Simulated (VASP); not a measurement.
# SrMg (P4mm) in VASP: single point with r2SCAN

Aim: the single point of SrMg with r2SCAN.

Program: VASP 6.6.1. These are calculated values, not measurements. Logs are shortened: lines on timing, memory, paths and dates and some standing lists are left out, and cuts for length are marked.

### 1 The cell of the first run

The structure is tetragonal, space group P4mm (No. 99). Conventional cell: a = 3.900 Å, b = 3.900 Å, c = 3.900 Å, α = 90.00°, β = 90.00°, γ = 90.00°. Within 4.4 Å of Sr (site symmetry 4mm) lie 8 Mg at 3.34 to 3.41 Å and 6 Sr at 3.90 Å. Mg (site symmetry 4mm) has 8 Sr at 3.34 to 3.41 Å and 6 Mg at 3.90 Å within 4.4 Å.

### 2 Single point, r2SCAN (all Mg atoms moved +0.062 Å, as atom 2 along Cartesian [0 0 1])

Input file POSCAR:

```
SrMg
1.0
    3.9000000000      0.0000000000      0.0000000000
    0.0000000000      3.9000000000      0.0000000000
    0.0000000000      0.0000000000      3.9000000000
Sr Mg
1 1
Direct
    0.5000000000      0.5000000000      0.5000000000
    0.0000000000      0.0000000000      0.0160256410
```

Input file INCAR.step1:

```
PREC     = Accurate       # precision mode
ENCUT    = 520            # plane-wave cutoff, eV
ISMEAR   = 0              # smearing method
SIGMA    = 0.15           # smearing width, eV
LREAL    = F              # projectors in reciprocal space
LASPH    = T              # aspherical terms in the spheres
NELM     = 100            # most SCF steps
NBANDS   = 13             # bands
GGA      = PE             # functional
ALGO     = Normal         # electronic algorithm
EDIFF    = 1E-4           # SCF threshold, eV
LWAVE    = T              # write WAVECAR
LCHARG   = F              # write CHGCAR
```

Input file INCAR.step2:

```
PREC     = Accurate       # precision mode
ENCUT    = 520            # plane-wave cutoff, eV
EDIFF    = 1E-7           # SCF threshold, eV
ISMEAR   = 0              # smearing method
SIGMA    = 0.15           # smearing width, eV
LREAL    = F              # projectors in reciprocal space
LASPH    = T              # aspherical terms in the spheres
NELM     = 100            # most SCF steps
ALGO     = Normal         # electronic algorithm
ISIF     = 2              # what is computed and relaxed
LWAVE    = F              # write WAVECAR
LCHARG   = F              # write CHGCAR
METAGGA  = R2SCAN         # meta-GGA
LMIXTAU  = T            
NBANDS   = 13             # bands
ISTART   = 1
```

Input file KPOINTS:

```
regular mesh
0
Gamma
  12 12 12
```

Potentials or basis: VASP PAW PBE potentials, release 64 (Sr_sv, Mg).

The run is started by

```console
cat potpaw_PBE.64/Sr_sv/POTCAR potpaw_PBE.64/Mg/POTCAR > POTCAR
cp INCAR.step1 INCAR
mpirun -np 1 vasp_std > vasp.out
cp INCAR.step2 INCAR
mpirun -np 1 vasp_std > vasp.out
```

OUTCAR:

```text
PREC = Accurate
   ENCUT = 520
   EDIFF = 1E-7
   ISMEAR = 0
   LREAL = F
   LASPH = T
   NELM = 100
   ISIF = 2
   METAGGA = R2SCAN
   ISTART = 1

 ion  position               nearest neighbor table
   1  0.500  0.500  0.500-   2 3.34   2 3.34   2 3.34   2 3.34   2 3.41   2 3.41   2 3.41   2 3.41

   2  0.000  0.000  0.016-   1 3.34   1 3.34   1 3.34   1 3.34   1 3.41   1 3.41   1 3.41   1 3.41

  LATTYP: Found a simple cubic cell.
 ALAT       =     3.9000000000

  Lattice vectors:

 A1 = (   3.9000000000,   0.0000000000,   0.0000000000)
 A2 = (   0.0000000000,   3.9000000000,   0.0000000000)
 A3 = (   0.0000000000,   0.0000000000,   3.9000000000)

Analysis of symmetry for initial positions (statically):
=====================================================================
 Subroutine PRICEL returns:
 Original cell was already a primitive cell.

 Routine SETGRP: Setting up the symmetry group for a
 simple cubic supercell.

 Subroutine GETGRP returns: Found  8 space group operations
 (whereof  8 operations were pure point group operations)
 out of a pool of 48 trial point group operations.

The static configuration has the point symmetry C_4v.

Analysis of symmetry for dynamics (positions and initial velocities):
=====================================================================
 Subroutine PRICEL returns:
 Original cell was already a primitive cell.

 Routine SETGRP: Setting up the symmetry group for a
 simple cubic supercell.

 Subroutine GETGRP returns: Found  8 space group operations
 (whereof  8 operations were pure point group operations)
 out of a pool of 48 trial point group operations.

The dynamic configuration has the point symmetry C_4v.

 Subroutine INISYM returns: Found  8 space group operations
 (whereof  8 operations are pure point group operations),
 and found     1 'primitive' translations

----------------------------------------------------------------------------------------

                                     Primitive cell

  volume of cell :      59.3190

  direct lattice vectors                    reciprocal lattice vectors
     3.900000000  0.000000000  0.000000000     0.256410256  0.000000000  0.000000000
     0.000000000  3.900000000  0.000000000     0.000000000  0.256410256  0.000000000
     0.000000000  0.000000000  3.900000000     0.000000000  0.000000000  0.256410256

  length of vectors
     3.900000000  3.900000000  3.900000000     0.256410256  0.256410256  0.256410256

  position of ions in fractional coordinates (direct lattice)
     0.500000000  0.500000000  0.500000000
     0.000000000  0.000000000  0.016025641

  ion indices of the primitive-cell ions
   primitive index   ion index
                 1           1
                 2           2

----------------------------------------------------------------------------------------

 KPOINTS: regular mesh

Automatic generation of k-mesh.
 Grid dimensions read from file:
 generate k-points for:   12   12   12

 Generating k-lattice:

  Cartesian coordinates                     Fractional coordinates (reciprocal lattice)
     0.021367521  0.000000000  0.000000000     0.083333333  0.000000000  0.000000000
     0.000000000  0.021367521  0.000000000     0.000000000  0.083333333  0.000000000
     0.000000000  0.000000000  0.021367521     0.000000000  0.000000000  0.083333333

  Length of vectors
     0.021367521  0.021367521  0.021367521

  Shift w.r.t. Gamma in fractional coordinates (k-lattice)
     0.000000000  0.000000000  0.000000000

 Subroutine IBZKPT returns following result:
 ===========================================

 Found    196 irreducible k-points:

 Following reciprocal coordinates:
            Coordinates               Weight
  0.000000  0.000000  0.000000      1.000000
  0.083333  0.000000  0.000000      4.000000
  0.000000  0.000000  0.083333      2.000000
  0.166667  0.000000  0.000000      4.000000
  0.000000  0.000000  0.166667      2.000000
  0.250000  0.000000  0.000000      4.000000
[... 16 lines left out ...]
  0.000000  0.333333  0.083333      8.000000
  0.083333  0.000000  0.333333      8.000000
 [... further k-points ...]
   k-points           NKPTS =    196   k-points in BZ     NKDIM =    196   number of bands    NBANDS=     13
   number of dos      NEDOS =    301   number of ions     NIONS =      2
   total plane-waves  NPLWV =  27000
   dimension x,y,z NGX =    30 NGY =   30 NGZ =   30
   dimension x,y,z NGXF=    60 NGYF=   60 NGZF=   60
   ions per type =               1   1
   NGX,Y,Z   is equivalent  to a cutoff of  12.79, 12.79, 12.79 a.u.
   NGXF,Y,Z  is equivalent  to a cutoff of  25.58, 25.58, 25.58 a.u.
 SYSTEM =  unknown system
   PREC   = accura    normal or accurate (medium, high low for compatibility)
   ISTART =      1    job   : 0-new  1-cont  2-samecut
   ICHARG =      0    charge: 1-file 2-atom 10-const
   ISPIN  =      1    spin polarized calculation?
   LNONCOLLINEAR =      F non collinear calculations
   LSORBIT =      F    spin-orbit coupling
   LASPH  =      T    aspherical Exc in radial PAW
   ENCUT  =  520.0 eV  38.22 Ry    6.18 a.u.   7.25  7.25  7.25*2*pi/ulx,y,z
   NELM   =    100;   NELMIN=  2; NELMDL=  0     # of ELM steps
   EDIFF  = 0.1E-06   stopping-criterion for ELM
   LREAL  =      F    real-space projection
   EDIFFG = 0.1E-05   stopping-criterion for IOM
   NSW    =      0    number of steps for IOM
   IBRION =     -1    ionic relax: 0-MD 1-quasi-New 2-CG
   NFREE  =      0    steps in history (QN), initial steepest desc. (CG)
   ISIF   =      2    stress and relaxation
   ISYM   =      2    0-nonsym 1-usesym 2-fastsym
   POTIM  = 0.5000    time-step for ionic-motion
   TEBEG  =    0.0;   TEEND  =   0.0 temperature during run
   PSTRESS=    0.0 pullay stress
   NELECT =      12.0000    total number of electrons
   NUPDOWN=      -1.0000    fix difference up-down
   EMIN   =  10.00;   EMAX   =-10.00  energy-range for DOS
   EFERMI =   0.00;   METHOD = LEGACY
   ISMEAR =     0;   SIGMA  =   0.15  broadening in eV -4-tet -1-fermi 0-gaus
   EFERMI_NEDOS =   21; number of points for ismear=-14 and -15
   IALGO  =     38    algorithm
   IMIX   =      4    mixing-type and parameters
     AMIX     =   0.40;   BMIX     =  1.00
     AMIX_MAG =   1.60;   BMIX_MAG =  1.00
  volume/ion in A,a.u.               =      29.66       200.15
  Fermi-wavevector in a.u.,A,eV,Ry     =   0.961031  1.816085 12.566071  0.923580
  Thomas-Fermi vector in A             =   2.090367
   LORBIT       =      0    0 simple, 1 ext, 2 COOP (PROOUT), +10 PAW based schemes
   METAGGA = R2SCAN    functional components
   LHFCALC =     F    Hartree Fock is set to
   AEXX    =    0.0000 exact exchange contribution
   IVDW    =     0    specifies the selected vdW correction
   LEPSILON=     F    determine dielectric tensor
   LRPA    =     F    only Hartree local field effects (RPA)
 non-spin polarized calculation
 Gauss-broadening in eV      SIGMA  =   0.15
  energy-cutoff  :      520.00
  volume of cell :       59.32
 maximum number of plane-waves:      1628
 NGX is ok and might be reduce to    30
   NGX = 15   NGY = 15   NGZ = 15

 number of electron      12.0000000 magnetization

 Free energy of the ion-electron system (eV)
  ---------------------------------------------------
  ext. energy  EPLUGINS =         0.00000000
  ---------------------------------------------------
  free energy    TOTEN  =       -19.09031087 eV

  energy without entropy =      -19.07406152  energy(sigma->0) =      -19.08218619

 E-fermi :   2.7755     XC(G=0):  -9.1389

 val. band max:        2.7516938437   @ k =   0.2500   0.0833   0.0833
 cond. band min:       2.8154684655   @ k =   0.0833   0.5000   0.5000
 fundamental gap:      0.0637746218
 Fermi energy:         2.7754844725

 k-point     1 :       0.0000    0.0000    0.0000
  band No.  band energies     occupation
      1     -34.1349      2.00000
      2     -15.4718      2.00000
      3     -15.4718      2.00000
      4     -15.4716      2.00000
      5      -2.7267      2.00000
      6       3.6278      0.00000
      7       3.6279      0.00000
      8       7.5071      0.00000
      9       7.5071      0.00000
     10       7.5183      0.00000
     11       8.3809      0.00000
     12       8.3905      0.00000
     13       8.3905      0.00000

 k-point     2 :       0.0833    0.0000    0.0000
  band No.  band energies     occupation
      1     -34.1337      2.00000
      2     -15.4929      2.00000
      3     -15.4698      2.00000
      4     -15.4697      2.00000
      5      -2.6345      2.00000
      6       3.5494      0.00000
      7       3.6831      0.00000
      8       7.1589      0.00000
      9       7.1673      0.00000
     10       7.3951      0.00000
     11       8.4103      0.00000
     12       8.7482      0.00000
     13       8.7521      0.00000

 k-point     3 :       0.0000    0.0000    0.0833
  band No.  band energies     occupation
      1     -34.1337      2.00000
      2     -15.4928      2.00000
      3     -15.4698      2.00000
      4     -15.4698      2.00000
      5      -2.6346      2.00000
      6       3.5493      0.00000
      7       3.6829      0.00000
      8       7.1604      0.00000
      9       7.1604      0.00000
     10       7.4045      0.00000
     11       8.4081      0.00000
     12       8.7486      0.00000
     13       8.7486      0.00000
[... 305 lines left out ...]
 k-point    23 :       0.0000    0.3333    0.0833
  band No.  band energies     occupation
      1     -34.1202      2.00000
      2     -15.6988      2.00000
      3     -15.4697      2.00000
      4     -15.4482      2.00000
      5      -1.2872      2.00000
      6       1.9027      2.00000
      7       4.3254      0.00000
      8       5.5575      0.00000
      9       5.7846      0.00000
     10       8.3362      0.00000
     11       8.4326      0.00000
     12       9.5202      0.00000
     13      10.1502      0.00000

 k-point    24 :       0.0833    0.0000    0.3333
  band No.  band energies     occupation
      1     -34.1202      2.00000
      2     -15.6985      2.00000
      3     -15.4699      2.00000
      4     -15.4482      2.00000
      5      -1.2880      2.00000
      6       1.9023      2.00000
      7       4.3240      0.00000
      8       5.5564      0.00000
      9       5.7887      0.00000
     10       8.3339      0.00000
     11       8.4382      0.00000
     12       9.5254      0.00000
     13      10.1444      0.00000

 [... further k-points ...]
[... 5 lines left out ...]
  --------------------------------------------------------------------------------------
  -------------------------------------------------------------------------------------
  Total        2.4725459      2.4725459      2.4481698      0.0000000     -0.0000000      0.0000000
  in kB       66.7822617     66.7822617     66.1238739      0.0000000     -0.0000000      0.0000000
  external PRESSURE =      66.5627991 kB  Pullay stress =       0.0000000 kB

 VOLUME and BASIS-vectors are now :
 -----------------------------------------------------------------------------
  energy-cutoff  :      520.00
  volume of cell :       59.32
      direct lattice vectors                 reciprocal lattice vectors
     3.900000000  0.000000000  0.000000000     0.256410256  0.000000000  0.000000000
     0.000000000  3.900000000  0.000000000     0.000000000  0.256410256  0.000000000
     0.000000000  0.000000000  3.900000000     0.000000000  0.000000000  0.256410256

 POSITION                                       TOTAL-FORCE (eV/Angst)
 -----------------------------------------------------------------------------------
      1.95000      1.95000      1.95000         0.000000      0.000000      0.221592
      0.00000      0.00000      0.06250         0.000000     -0.000000     -0.221592
 -----------------------------------------------------------------------------------
    total drift:                                0.000000      0.000000     -0.000114

  FREE ENERGIE OF THE ION-ELECTRON SYSTEM (eV)
  ---------------------------------------------------
  free  energy   TOTEN  =       -19.0903108666 eV

  energy  without entropy=      -19.0740615164  energy(sigma->0) =      -19.08218619
```

Wall time 11 min (1 thread of Oxide Virtual Turin-like, shared host); peak memory 0.27 GiB.

Results:

* Free energy: -19.0903 eV
* Pressure: 6.7 GPa
* Largest force: 0.222 eV/Å
* Band gap on the k mesh: zero (band 6 reaches 3.63 eV, above the bottom of band 7 at 1.90 eV)

Forces on the atoms (eV/Å):
```
Sr   0.000  0.000  0.222
Mg   0.000  0.000 -0.222
```

Caveat: the cell differs from its parent crystal (all Mg atoms moved +0.062 Å, as atom 2 along Cartesian [0 0 1]); the PAW data sets were made with another functional, which shifts forces and pressure a little.
